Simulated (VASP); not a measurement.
CrB4, 5 atoms in the cell. It takes space group Immm (No. 71, orthorhombic). The conventional cell has a = 2.872 Å, b = 4.748 Å, c = 5.486 Å, α = 90.00°, β = 90.00°, γ = 90.00°. Around Cr (site symmetry mmm) lie 12 B at 2.10 to 2.22 Å. B (site symmetry m) is surrounded by 4 B at 1.71 to 1.85 Å. 

- Program: VASP 6.6.1
- Task: density of states
- Functional: r2SCAN
- Potentials or basis: VASP PAW PBE potentials, release 64 (Cr_pv, B)
- Cutoff: 520 eV
- k mesh: 8 × 8 × 8
- Occupations: tetrahedron
- Spin: collinear spin, ferromagnetic start
- Starting moments: [3.0, 0.0, 0.0, 0.0, 0.0] μB
- Hubbard terms: Cr d U = 4 eV
- Further INCAR settings: ALGO = Normal; EDIFF = 1e-06; NBANDS = 24

Potentials or basis: VASP PAW PBE potentials, release 64 (Cr_pv, B).

Launch:

```bash
$ cat potpaw_PBE.64/Cr_pv/POTCAR potpaw_PBE.64/B/POTCAR > POTCAR
$ mpirun -np 1 vasp_std > vasp.out
```

Hardware: 1 thread of Intel(R) Xeon(R) 6975P-C (Granite Rapids) (shared host).

Problem. How long does it take, and how much memory?

Solution. Run time: 14 min on 1 thread of Intel(R) Xeon(R) 6975P-C (Granite Rapids), with other jobs on the host, peak memory 0.3 GiB. Counts: scf iterations 34, k points 95.
